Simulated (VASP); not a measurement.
The system is ZnNi3N.

```
CELL_PARAMETERS angstrom
3.76506 0.00000 0.00000
0.00000 3.76506 0.00000
0.00000 0.00000 3.76506
ATOMIC_POSITIONS crystal
Zn 0.00000 0.00000 0.00000
Ni 0.00000 0.50000 0.50000
Ni 0.50000 0.50000 0.00000
Ni 0.50000 0.00000 0.50000
N 0.50000 0.50000 0.50000
```

The cell comes from a database or a generator and needn't be the stable form of this composition.

- Program: VASP 6.6.1
- Task: relaxation of cell and atoms
- Functional: PBEsol
- Potentials or basis: VASP PAW PBE potentials, release 64 (Zn, Ni, N)
- Cutoff: 600 eV
- k mesh: 10 × 10 × 10
- Occupations: gaussian, width 0.1 eV
- Spin: no spin polarisation

At the start: pressure -8.4 GPa; volume 10.67 Å³/atom.

**Question.** Where does the relaxation end?

**Answer.** Over 3 steps the energy falls by 12.4 meV/atom and the volume is 10.22 Å³/atom (-4.2 %); space group Pm-3m (No. 221, to 0.05 Å).

The path:
```tsv
step	energy change (eV)	largest force (eV/Å)	pressure (GPa)	volume (Å³)
1	0.0000	0.0000	-8.36	53.37
2	-0.0063	0.0000	9.82	49.18
3	-0.0622	0.0000	-0.06	51.12
```

Final structure:
```
CELL_PARAMETERS angstrom
3.71145 0.00000 0.00000
0.00000 3.71145 0.00000
0.00000 0.00000 3.71145
ATOMIC_POSITIONS crystal
Zn 0.00000 0.00000 0.00000
Ni 0.00000 0.50000 0.50000
Ni 0.50000 0.50000 0.00000
Ni 0.50000 0.00000 0.50000
N 0.50000 0.50000 0.50000
```

Caveat: the PAW data sets were made with another functional, which shifts forces and pressure a little; the run has no spin polarisation.

The PBEsol cell relaxation behind this (5 atoms in its input) took 1.9 min of wall time on one MPI rank of Intel Xeon 6975P-C (Granite Rapids). Launch command: `mpirun -np 1 vasp_std > vasp.out`. The host was shared, so the time is rough.
